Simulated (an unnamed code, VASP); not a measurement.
# TiO2 in two plane-wave programs

Wanted: the spread between two codes on one cell, functional and k mesh. The cell is taken from a series of runs on this material, whose earlier steps may have relaxed, scaled, displaced or heated it; both programs get it as it stands.

Main program and level: unnamed code; plane waves, with VASP 6.6.1 beside it; PBEsol.

## Step 1: The structure

It takes space group Pa-3 (No. 205, cubic). Conventional cell: a = 4.843 Å, b = 4.843 Å, c = 4.843 Å, α = 90.00°, β = 90.00°, γ = 90.00°. Nearest to Ti lie 6 O at 1.98 Å. O has 3 Ti at 1.98 Å nearest. Farther neighbours and most contacts between anions are not listed.

## Step 2: unnamed code: relaxation of cell and atoms, PBEsol, pair 1

The unnamed code runs on its PAW soft_1 files.

The relaxed volume is the usual yardstick between codes: in a stiff, nearly cubic crystal its relative difference is about their pressure difference at one cell divided by the bulk modulus.

File input.yaml:

```yaml
crystal:
  lattice:
    - [4.8433871607, 0.0, 0.0]
    - [0.0, 4.8433871607, 0.0]
    - [0.0, 0.0, 4.8433871607]
  atoms:
    - { symbol: Ti, position: [0.5, 0.5, 0.0] }
    - { symbol: Ti, position: [0.5, 0.0, 0.5] }
    - { symbol: Ti, position: [0.0, 0.5, 0.5] }
    - { symbol: Ti, position: [0.0, 0.0, 0.0] }
    - { symbol: O, position: [0.15909421, 0.84090579, 0.34090579] }
    - { symbol: O, position: [0.84090579, 0.34090579, 0.15909421] }
    - { symbol: O, position: [0.34090579, 0.15909421, 0.84090579] }
    - { symbol: O, position: [0.65909421, 0.65909421, 0.65909421] }
    - { symbol: O, position: [0.84090579, 0.15909421, 0.65909421] }
    - { symbol: O, position: [0.15909421, 0.65909421, 0.84090579] }
    - { symbol: O, position: [0.65909421, 0.84090579, 0.15909421] }
    - { symbol: O, position: [0.34090579, 0.34090579, 0.34090579] }
kpoints:
  mp_grid: { grid: [6, 6, 6] }
hamiltonian:
  xc: pbesol
  pseudopotentials: { kind: paw, paw: { folder: soft_1 }, xc_functional: pbe }
scf:
  occupations: { method: gaussian, width: 0.02 }
output:
  forces: true
  stress: true
  eigenvalues: true
  write_density: true
  write_potential: true
  elf: true
  volumetric_format: npy
basis:
  ecutwfc: 600.0
relax:
  adjacent_minimum: "off"
  f_tol: 0.005
  max_steps: 80
  cell: { stress_tol: 0.05 }
```

Launch:

```bash
$ dft run input.yaml --threads 8 --pin off --max-ram 16384MiB --backend cpu --events-out ev --progress --plain --runs-dir out
```

Numbers of over 12 decimals in the logs are rounded to 6 here.

What it wrote:

```text
Engine: dft, aarch64-unknown-linux-gnu
Pseudopotentials: kind: paw
Pseudopotential: Ti, paw, valence charge 12, recommended cutoff 420 eV (normal), soft_1/Ti.paw
Pseudopotential: O, paw, valence charge 6, recommended cutoff 420 eV (normal), soft_1/O.paw
Functional definition: PBEsol
  exchange = pbesol_x
  correlation = pbesol_c
Crystal: 12 atoms, lattice volume = 113.618 Å³
Basis set: ecut = 600 eV, 3791 PW (Γ), exchange–correlation on 80×80×80 points (8 copies of the dense FFT grid, shifted against one another)
Bands: 60, of which v1, the nominal top of the filled ones, is band 48 counted from 1 (47 counted from 0)
Symmetry: 24 space group operations
Space group: Pa-3 (ITA 205), of the structure as read, at distance tolerance 4.8e-5 Å
k-points: 24 of 216
Non-local potential: Ti, projectors of the file, l = 0: 3, l = 1: 2, l = 2: 3, l = 3: 1
Non-local potential: O, projectors of the file, l = 0: 2, l = 1: 2, l = 2: 1
PAW form: soft (Blöchl's): semilocal exchange-correlation on the pseudo side does not see the compensation charge
PAW frozen core: Ti, regenerated for the run's functional, and the local potential with it (the file was generated under x = pbe(κ = 0.804, μ = 0.219515), c = pbe(β = 0.066725))
PAW frozen core: O, regenerated for the run's functional, and the local potential with it (the file was generated under x = pbe(κ = 0.804, μ = 0.219515), c = pbe(β = 0.066725))
PAW one-centre angular grid: Ti, 590 points (default); XC on 64 Gauss nodes
PAW one-centre angular grid: O, 110 points (default); XC on 64 Gauss nodes
Initial density: superposition of atomic densities (chi_scale 0.1, normalization cell, long waves kept (reshape's long-wave potential 0.00 eV rms))
Initial wavefunctions: pseudopotential atomic-orbital guess
Functional: x = pbesol(κ = 0.804, μ = 0.123457), c = pbesol(β = 0.046)
SCF iter   1: F=—  HF=-14397.001484 eV  |F-HF|=—  |Δ(HF+E_count)|=         —  Δρ=6.18e-2  dr2=3.83e0  ethr=3.10e-3  ⟨swp⟩=5.5  Hψ=4520  notcnv=0
preconditioner: auto → Resta (q_TF=auto, 2.653 Å⁻¹)  ε∞=9.6  [insulator: Δε(μ)=1.831 eV  Ē_g=9.490 eV  σ=0.020 eV  W_gap=1.00  n_scr=32 (ndim 8)  ℏωp=27.9 eV  f_vac=0.000  D(μ)=0.00/eV (n_scr^D=0)  ε∞_Penn≈9.6]
SCF iter   2: F=—  HF=-14396.902542 eV  |F-HF|=—  |Δ(HF+E_count)|=   9.89e-2  Δρ=3.43e-2  dr2=1.05e0  ethr=3.10e-3  ⟨swp⟩=2.0  Hψ=1851  notcnv=0  defer=93
SCF iter   3: F=—  HF=-14396.895641 eV  |F-HF|=—  |Δ(HF+E_count)|=   6.90e-3  Δρ=6.45e-3  dr2=3.72e-2  ethr=1.09e-3  ⟨swp⟩=2.5  Hψ=2137  notcnv=0  defer=93
SCF iter   4: F=—  HF=-14396.901409 eV  |F-HF|=—  |Δ(HF+E_count)|=   5.77e-3  Δρ=1.26e-3  dr2=1.48e-3  ethr=3.87e-5  ⟨swp⟩=2.7  Hψ=2239  notcnv=0  defer=93
SCF iter   5: F=—  HF=-14396.902076 eV  |F-HF|=—  |Δ(HF+E_count)|=   6.68e-4  Δρ=2.02e-4  dr2=3.88e-5  ethr=1.54e-6  ⟨swp⟩=2.0  Hψ=1857  notcnv=0  defer=93
SCF iter   6: F=—  HF=-14396.902027 eV  |F-HF|=—  |Δ(HF+E_count)|=   4.93e-5  Δρ=3.54e-5  dr2=1.23e-6  ethr=4.05e-8  ⟨swp⟩=2.0  Hψ=2208  notcnv=0  defer=93
SCF iter   7: F=-14396.902027 eV  HF=-14396.902027 eV  |F-HF|=1.35e-8  |Δ(HF+E_count)|=   4.38e-7  Δρ=6.90e-6  dr2=4.86e-8  ethr=1.04e-10  ⟨swp⟩=12.4  Hψ=8919  notcnv=0
SCF 1 converged in 7 iterations: F = -14396.902027 eV  dr2 = 4.86e-8
  greatest PAW one-centre occupation: 0.999 electrons in one spin orbital (limit 2), on the Ti atom at site 2 (counted from 0), in its partial waves of l = 0
relax step   1: F+E_penalty+E_count = -14396.90202742 eV  Δ(F+E_penalty+E_count) = +0.000e0 eV  max|allowed force component| = 1.117e-3 eV/Å  Δτ_max = 0.0000 Å  P = +0.125 GPa  Ω = 113.618 Å³  (7 SCF iters, dr2 threshold 1.00e-7 eV, accepted)
Crystal: 12 atoms, lattice volume = 113.661 Å³
Initial density: handed on by an earlier stage of this run
Initial wavefunctions: those handed on with the density
iter 1 solved again at ethr=6.48e-9 eV; its pass at ethr=3.10e-3 eV (dr2=6.22e-6 eV) is discarded
SCF iter   1: F=—  HF=-14396.902117 eV  |F-HF|=—  |Δ(HF+E_count)|=         —  Δρ=7.95e-5  dr2=5.80e-6  ethr=6.48e-9  ⟨swp⟩=2.0  Hψ=6311  notcnv=0
preconditioner: auto → Resta (q_TF=auto, 2.653 Å⁻¹)  ε∞=10.3  [insulator: Δε(μ)=1.445 eV  Ē_g=9.120 eV  σ=0.020 eV  W_gap=1.00  n_scr=32 (ndim 8)  ℏωp=27.9 eV  f_vac=0.000  D(μ)=0.00/eV (n_scr^D=0)  ε∞_Penn≈10.3]
SCF iter   2: F=—  HF=-14396.902046 eV  |F-HF|=—  |Δ(HF+E_count)|=   7.14e-5  Δρ=3.18e-5  dr2=9.27e-7  ethr=6.04e-9  ⟨swp⟩=2.9  Hψ=2245  notcnv=0
[...]
Initial wavefunctions: pseudopotential atomic-orbital guess (no wavefunctions were taken with the density)
[...]
eigensolver tolerance schedule: the retry pair's looser diagonalisation over-reported the residual by 65367.12 of it (diagonalisation noise at 0.55 of the residual, at the tolerance the schedule requests for it); recorded, not acted on — ethr = c·dr2/N_el stays at c = 1.0e-1
preconditioner: auto → Resta (q_TF=auto, 2.653 Å⁻¹)  ε∞=10.3  [insulator: Δε(μ)=1.446 eV  Ē_g=9.120 eV  σ=0.020 eV  W_gap=1.00  n_scr=32 (ndim 8)  ℏωp=27.9 eV  f_vac=0.000  D(μ)=0.00/eV (n_scr^D=0)  ε∞_Penn≈10.3]
SCF iter   2: F=—  HF=-14396.902053 eV  |F-HF|=—  |Δ(HF+E_count)|=   6.65e-5  Δρ=4.83e-7  dr2=4.31e-11  ethr=1.00e-12  ⟨swp⟩=3.3  Hψ=3452  notcnv=0
iter 3 did not close the SCF: its close was put off for the readings that it lacked (scf_convergence_deferred on its scf_iter line)
SCF iter   3: F=-14396.902053 eV  HF=-14396.902053 eV  |F-HF|=3.27e-11  |Δ(HF+E_count)|=  2.91e-11  Δρ=3.19e-7  dr2=1.77e-11  ethr=1.00e-12  ⟨swp⟩=1.0  Hψ=1440  notcnv=0
iter 4 did not close the SCF: its close was put off for the readings that it lacked (scf_convergence_deferred on its scf_iter line)
SCF iter   4: F=-14396.902053 eV  HF=-14396.902053 eV  |F-HF|=3.64e-12  |Δ(HF+E_count)|=  2.91e-11  Δρ=5.50e-8  dr2=8.53e-13  ethr=1.00e-12  ⟨swp⟩=1.0  Hψ=1440  notcnv=0
iter 5 did not close the SCF: its close was put off for the readings that it lacked (scf_convergence_deferred on its scf_iter line)
SCF iter   5: F=-14396.902053 eV  HF=-14396.902053 eV  |F-HF|=1.82e-12  |Δ(HF+E_count)|=  5.46e-12  Δρ=1.07e-8  dr2=6.46e-14  ethr=1.00e-12  ⟨swp⟩=1.0  Hψ=1440  notcnv=0
iter 6 did not close the SCF: its close was put off for the readings that it lacked (scf_convergence_deferred on its scf_iter line)
SCF iter   6: F=-14396.902053 eV  HF=-14396.902053 eV  |F-HF|=0.00e0  |Δ(HF+E_count)|=  1.82e-12  Δρ=5.10e-9  dr2=7.11e-15  ethr=1.00e-12  ⟨swp⟩=1.0  Hψ=1440  notcnv=0
SCF iter   7: F=-14396.902053 eV  HF=-14396.902053 eV  |F-HF|=1.82e-12  |Δ(HF+E_count)|=  1.82e-12  Δρ=2.66e-9  dr2=1.21e-15  ethr=1.00e-12  ⟨swp⟩=2.0  Hψ=3176  notcnv=0
SCF 3 converged in 7 iterations: F = -14396.902053 eV  dr2 = 1.21e-15
  greatest PAW one-centre occupation: 0.999 electrons in one spin orbital (limit 2), on the Ti atom at site 3 (counted from 0), in its partial waves of l = 0
relax step   3: F+E_penalty+E_count = -14396.90205339 eV  Δ(F+E_penalty+E_count) = -7.362e-6 eV  max|allowed force component| = 2.494e-4 eV/Å  Δτ_max = 0.0000 Å  P = +0.031 GPa  Ω = 113.661 Å³  stress off target by 3.09e-2 GPa  SCF on the basis re-selected at this cell (its energy is not comparable with the rows above)  (7 SCF iters)
basis re-selected at this cell: Δ(F+E_penalty+E_count) = -7.362e-6 eV, ΔP = +0.000 GPa vs the last step (what re-selecting the basis moved, of the pressure what is left beyond the Pulay correction that the steps carried, after the strain that the cell walked since its last selection, with what the two solves' SCF thresholds leave and, on support functions, any second-order correction that the steps lacked; it is no m [...]
SCF converged after 7 iterations
Free energy (F): -14396.902053 eV
Harris-Foulkes:  -14396.902053 eV  (|F-HF|=1.82e-12)
Internal energy: -14396.902053 eV  (E = F + TS)
E sigma→0 (E₀):  -14396.902053 eV
Fermi energy:    11.526609 eV
--- Per-component energies (eV) ---
  E_band       = -633.177582
  E_kinetic    = 2459.099144
  E_local      = -5478.747278  (includes V_loc(G=0)·N_el)
  E_nonlocal   = 654.056141
  E_hartree    = 2032.465859
  E_xc         = -1030.247807
  E_vxc        = -1310.757318  (∫ρ·V_xc dr)
  E_paw        = -5312.945518  (= ΣΔE_a)
  E_vpaw       = -1021.761472  (= ΣTr[D̂ρ^β])
  E_aug_tail   = 0.001482  (compensation charges beyond the density's cutoff)
  E_ewald      = -7721.423918
  E_core_change = 0.839841  (= ΣΔE_core)
  E_smearing   = -0.000000  (= −TS)
  E_closure    = -0.000000  (closes the sum)
  Σ components = -14396.902053   (vs F -14396.902053, Δ=0.00e0)
--- Forces (eV/Å), atoms counted from 1 ---
  atom   1  Ti    -0.00000000    -0.00000000     0.00000000
  atom   2  Ti     0.00000000     0.00000000    -0.00000000
  atom   3  Ti     0.00000000     0.00000000    -0.00000000
  atom   4  Ti     0.00000000     0.00000000     0.00000000
  atom   5  O      0.00024941    -0.00024941    -0.00024941
  atom   6  O     -0.00024941    -0.00024941     0.00024941
  atom   7  O     -0.00024941     0.00024941    -0.00024941
  atom   8  O      0.00024941     0.00024941     0.00024941
  atom   9  O     -0.00024941     0.00024941     0.00024941
  atom  10  O      0.00024941     0.00024941    -0.00024941
  atom  11  O      0.00024941    -0.00024941     0.00024941
  atom  12  O     -0.00024941    -0.00024941    -0.00024941
  max |Σ_I F_I| component: 1.79e-17 eV/Å
--- Stress (GPa, compression-positive) ---
        0.030940      -0.000000       0.000000
       -0.000000       0.030940       0.000000
        0.000000       0.000000       0.030940
  P = ⅓ Tr σ = 0.0309 GPa (0.309 kbar)
--- Band table (eV; the first three rows and the last of 24) ---
  k-point 0: bands = [... 44 lower, 10.2154, 10.8038, 10.8038, 10.8038, 12.5792, 12.5792, 12.5792, 12.8564, ... 8 higher]
  k-point 1: bands = [... 44 lower, 10.0082, 10.6065, 10.6898, 10.6937, 12.7338, 12.7477, 12.7511, 12.9079, ... 8 higher]
  k-point 2: bands = [... 44 lower, 9.6732, 10.4156, 10.5121, 10.6184, 12.9909, 12.9964, 13.0063, 13.0347, ... 8 higher]
  k-point 23: bands = [... 44 lower, 9.4509, 9.4509, 9.4509, 9.4509, 12.2495, 12.2495, 12.2495, 12.2495, ... 8 higher]
--- Relaxed structure (2 steps of the walk, 2 accepted, 1 SCFs on fresh bases) ---
  F+E_penalty+E_count = -14396.90205339 eV   max|allowed force component| = 2.494e-4 eV/Å   (the final SCF, on the basis selected at the relaxed cell)
  cell:  # Å, volume = 113.6610 Å³
    - [4.843997, 0, 0.0]
    - [0, 4.843997, 0.0]
    - [0.0, 0.0, 4.843997]
  atoms:
    - { symbol: Ti, position: [0.500000, 0.500000, 0.0] }
    - { symbol: Ti, position: [0.500000, 0, 0.500000] }
    - { symbol: Ti, position: [0, 0.500000, 0.500000] }
    - { symbol: Ti, position: [0, 0, 0] }
    - { symbol: O, position: [0.159149, 0.840851, 0.340851] }
    - { symbol: O, position: [0.840851, 0.340851, 0.159149] }
    - { symbol: O, position: [0.340851, 0.159149, 0.840851] }
    - { symbol: O, position: [0.659149, 0.659149, 0.659149] }
    - { symbol: O, position: [0.840851, 0.159149, 0.659149] }
    - { symbol: O, position: [0.159149, 0.659149, 0.840851] }
    - { symbol: O, position: [0.659149, 0.840851, 0.159149] }
    - { symbol: O, position: [0.340851, 0.340851, 0.340851] }
```

Run time: 7 s. Hardware: 8 threads of Arm Neoverse V2, shared host; peak memory 0.92 GiB.

Reading the cycles: dr2 is the Hartree energy of the density residual (eV), the measure of convergence; HF is the Harris–Foulkes estimate of the energy, which meets the free energy F at convergence.

(Part 1 of 3 ends here.)

[Lines on the potential files, build, host, timing and source positions are cut from VASP's logs without a mark.]

[Logs are printed without paths, hosts, clocks, repeated set-up lines and the standing remarks that a program may print on its own settings, such as how far it seeks lower states.]

[Hosts, paths, dates, database ids (printed as entryN), source tags and the programs' standing remarks are cut or masked in the printed files.]

[VASP runs that did not converge can be left out without a line of their own.]
